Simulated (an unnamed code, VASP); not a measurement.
# HfO2 in two plane-wave programs, part 2 of 2

Wanted: the spread between two codes on one cell, functional and k mesh.  Other levels of theory on this material are compared in a session of their own.

VASP 6.6.1 and the unnamed code.

So far: Set-up; VASP: dielectric response, PBE.

### Step 3. The unnamed code: dielectric response, PBE

Level of this step: the unnamed code beside VASP: Kohn-Sham DFT, plane waves, PBE (unnamed code).

The unnamed code runs on its default PAW (the set named soft_2) files.

The same cell, functional and mesh now go to the unnamed code, which takes its cutoff from its data sets.

File input.yaml:

```yaml
crystal:
  lattice:
    - [0.0, 2.5575, 2.5575]
    - [2.5575, 0.0, 2.5575]
    - [2.5575, 2.5575, 0.0]
  atoms:
    - { symbol: Hf, position: [0.0, 0.0, 0.0] }
    - { symbol: O, position: [0.75, 0.75, 0.75] }
    - { symbol: O, position: [0.25, 0.25, 0.25] }
hamiltonian:
  xc: pbe
  pseudopotentials: { kind: paw }
kpoints:
  mp_grid: { grid: [11, 11, 11] }
scf:
  occupations: { method: fixed }
dielectric:
  method: response
```

Launch:

```console
dft run input.yaml --threads 2 --pin off --max-ram 4608MiB --backend cpu --events-out ev --progress --plain --runs-dir out
```

Numbers of over 12 decimals in the logs are rounded to 6 here.

The log of the run:

```text
Engine: dft, x86_64-unknown-linux-gnu
Pseudopotentials: kind: paw
Pseudopotential: Hf, paw, valence charge 26, recommended cutoff 420 eV (normal), Hf.paw
Pseudopotential: O, paw, valence charge 6, recommended cutoff 420 eV (normal), O.paw
Functional definition: PBE
  parameter kappa = 0.804
  parameter beta = 0.066725
  exchange = pbe_x(kappa = kappa, mu = beta*pi^2/3)
  correlation = pbe_c(beta = beta)
Crystal: 3 atoms, lattice volume = 33.456 Å³
Basis set: ecut = 420 eV, 645 PW (Γ), exchange–correlation on 50×50×50 points (8 copies of the dense FFT grid, shifted against one another)
Bands: 23, of which v1, the nominal top of the filled ones, is band 19 counted from 1 (18 counted from 0)
Symmetry: 48 space group operations
k-points: 126 of 1331 (irreducible under 8 space group operations, time reversal used)
Non-local potential: Hf, projectors of the file, l = 0: 3, l = 1: 2, l = 2: 2, l = 3: 3
Non-local potential: O, projectors of the file, l = 0: 2, l = 1: 2, l = 2: 1
PAW form: soft (Blöchl's): semilocal exchange-correlation on the pseudo side does not see the compensation charge
PAW one-centre angular grid: Hf, 590 points (default); XC on 64 Gauss nodes
PAW one-centre angular grid: O, 110 points (default); XC on 64 Gauss nodes
Initial density: superposition of atomic densities (neutral atoms: chi_scale 0, normalization atom), corrected by the library's trained network
Initial wavefunctions: pseudopotential atomic-orbital guess
Functional: x = pbe(κ = 0.804, μ = 0.219515), c = pbe(β = 0.066725)
SCF iter   1: F=—  HF=-16861.406427 eV  |F-HF|=—  |Δ(HF+E_count)|=         —  Δρ=2.41e-3  dr2=1.41e-3  ethr=1.77e-3  ⟨swp⟩=4.0  Hψ=9429  notcnv=0  defer=251
preconditioner: auto → none  [insulator: Δε(μ)=3.810 eV  Ē_g=18.148 eV  n_scr=14 (ndim 8)  ℏωp=38.5 eV  f_vac=0.066  ε∞_Penn≈5.5]
SCF iter   2: F=—  HF=-16861.407348 eV  |F-HF|=—  |Δ(HF+E_count)|=   9.22e-4  Δρ=1.84e-3  dr2=8.19e-4  ethr=3.71e-6  ⟨swp⟩=2.0  Hψ=6234  notcnv=0  defer=252
SCF iter   3: F=—  HF=-16861.407237 eV  |F-HF|=—  |Δ(HF+E_count)|=   1.11e-4  Δρ=6.76e-4  dr2=5.71e-5  ethr=2.15e-6  ⟨swp⟩=2.0  Hψ=4358  notcnv=0  defer=252
SCF iter   4: F=—  HF=-16861.407416 eV  |F-HF|=—  |Δ(HF+E_count)|=   1.79e-4  Δρ=1.22e-4  dr2=4.09e-6  ethr=1.50e-7  ⟨swp⟩=2.0  Hψ=5420  notcnv=0  defer=249
SCF iter   5: F=—  HF=-16861.407415 eV  |F-HF|=—  |Δ(HF+E_count)|=   1.78e-6  Δρ=5.47e-5  dr2=6.43e-7  ethr=1.08e-8  ⟨swp⟩=2.1  Hψ=3654  notcnv=0
SCF iter   6: F=—  HF=-16861.407414 eV  |F-HF|=—  |Δ(HF+E_count)|=   2.33e-7  Δρ=9.38e-6  dr2=1.52e-8  ethr=1.69e-9  ⟨swp⟩=2.0  Hψ=5172  notcnv=0
SCF iter   7: F=—  HF=-16861.407414 eV  |F-HF|=—  |Δ(HF+E_count)|=   1.69e-8  Δρ=7.25e-6  dr2=1.58e-8  ethr=3.99e-11  ⟨swp⟩=2.3  Hψ=5338  notcnv=0
SCF iter   8: F=—  HF=-16861.407414 eV  |F-HF|=—  |Δ(HF+E_count)|=   3.79e-9  Δρ=1.54e-6  dr2=6.26e-10  ethr=3.99e-11  ⟨swp⟩=2.1  Hψ=3726  notcnv=0
SCF iter   9: F=-16861.407414 eV  HF=-16861.407414 eV  |F-HF|=0.00e0  |Δ(HF+E_count)|=  8.73e-11  Δρ=1.91e-7  dr2=8.67e-12  ethr=1.00e-12  ⟨swp⟩=4.1  Hψ=9931  notcnv=0
SCF 1 converged in 9 iterations: F = -16861.407414 eV  dr2 = 8.67e-12
  greatest PAW one-centre occupation: 0.999 electrons in one spin orbital (limit 2), on the Hf atom at site 0 (counted from 0), in its partial waves of l = 3
NSCF: frozen V_eff on 5 k-points
DFPT response loops at Γ: preconditioner auto → none (the input reference at scf.mixing.eps_inf says where Resta's filter doesn't serve); β = 0.50; Broyden in place of MSR1
SCF converged after 9 iterations
Free energy (F): -16861.407414 eV
Harris-Foulkes:  -16861.407414 eV  (|F-HF|=0.00e0)
Internal energy: -16861.407414 eV  (E = F + TS)
E sigma→0 (E₀):  -16861.407414 eV
Fermi energy:    15.492159 eV
--- Per-component energies (eV) ---
  E_band       = 31.854401
  E_kinetic    = 769.826916
  E_local      = -5811.756362  (includes V_loc(G=0)·N_el)
  E_nonlocal   = -1147.589506
  E_hartree    = 2659.723244
  E_xc         = -447.325632
  E_vxc        = -454.251576  (∫ρ·V_xc dr)
  E_paw        = -7242.183871  (= ΣΔE_a)
  E_vpaw       = 1356.173634  (= ΣTr[D̂ρ^β])
  E_aug_tail   = 0.004955  (compensation charges beyond the density's cutoff)
  E_ewald      = -5642.107159
  E_smearing   = -0.000000  (= −TS)
  E_closure    = 0.000000  (closes the sum)
  Σ components = -16861.407414   (vs F -16861.407414, Δ=0.00e0)
--- Band table (eV; the first three rows and the last of 126) ---
  k-point 0: bands = [... 15 lower, 10.2960, 14.9190, 14.9190, 14.9190, 19.3478, 19.3478, 21.1025, 25.6339]
  k-point 1: bands = [... 15 lower, 10.5185, 14.6620, 14.7643, 14.7643, 19.5034, 19.5034, 21.4517, 25.2496]
  k-point 2: bands = [... 15 lower, 11.1017, 14.0612, 14.4113, 14.4113, 19.8283, 19.8283, 22.1627, 24.5475]
  k-point 125: bands = [... 15 lower, 12.8369, 13.0600, 14.1673, 15.2502, 20.1555, 20.6063, 22.3379, 22.5173]
--- Dielectric response (ions clamped): 1 representative field direction + reference, on 126 of 1331 k-points (Σ response iterations 7) ---
  k mesh reduced under 8 symmetry operations, with k and −k counted as one. Each operation leaves every solved perturbation unchanged. A smaller set is not considered because the run solves the response to a homogeneous field
  ε∞ (high-frequency dielectric tensor):
        5.311948     0.000000    -0.000000
        0.000000     5.311948     0.000000
        0.000000     0.000000     5.311948
  Born effective charges Z* (e; rows j = field, columns β = displacement):
    site 0:
         5.53987   -0.00000    0.00000
         0.00000    5.53987    0.00000
         0.00000   -0.00000    5.53987
    site 1:
        -2.76994    0.00000   -0.00000
         0.00000   -2.76994   -0.00000
         0.00000    0.00000   -2.76994
    site 2:
        -2.76994    0.00000   -0.00000
         0.00000   -2.76994   -0.00000
         0.00000    0.00000   -2.76994
  Z* charge neutrality: 2.028e-5 e pre-enforcement
  k-mesh period / interband length: 39.8 Å / 1.39 Å = 28.65 at k = (0.0000, 0.0000, 0.0000), direct gap 4.429 eV — 14 or more, which is no proof of convergence
```

It took 14 s on 2 threads of Intel Xeon Platinum 8375C at 2.90GHz (Ice Lake), shared host; peak memory 0.63 GiB; 27 s of CPU time.

In the SCF lines HF is the Harris–Foulkes energy and dr2 the Hartree energy of the density residual, in eV; the loop may stop once dr2 is under the threshold and the program's other checks hold. Hψ counts applications of the Hamiltonian.

### Step 4. Differences

Known differences besides the potentials themselves: the data sets hold 38 valence electrons in the unnamed code (default PAW (the set named soft_2) files) and 22 in VASP; the cutoff is 420 eV in the unnamed code and 520 eV in VASP; VASP leaves aspherical gradient terms in its spheres out (LASPH is not set), the unnamed code keeps them. Total energies have different zeros and are not compared.

The two programs side by side:

```
                                     quantity  unnamed  VASP  difference
                                        ε∞ xx    5.31   5.27     +0.87 %
                                        ε∞ yy    5.31   5.27     +0.87 %
                                        ε∞ zz    5.31   5.27     +0.87 %
Born charge of Hf1 (mean of the diagonal) (e)    5.54   5.51       +0.03
 Born charge of O2 (mean of the diagonal) (e)   -2.77  -2.75       -0.02
```

### Step 5. What came out

```yaml
difference_in_eps_infinity_xx_dielectric_response_pbe: 0.87 %
```

**Reading.** The difference in ε∞ xx is 0.87 % (dielectric response, PBE), within the 5 % picked in this series as the mark of a large difference. 10 further runs of this series are not shown here. How closely two codes agree says nothing of how well the functional describes the real material.

[Lines on the potential files, build, host, timing and source positions are cut from VASP's logs without a mark.]

[Logs are printed without paths, hosts, clocks, repeated set-up lines and the standing remarks that a program may print on its own settings, such as how far it seeks lower states.]

[Hosts, paths, dates, database ids (printed as entryN), source tags and the programs' standing remarks are cut or masked in the printed files.]
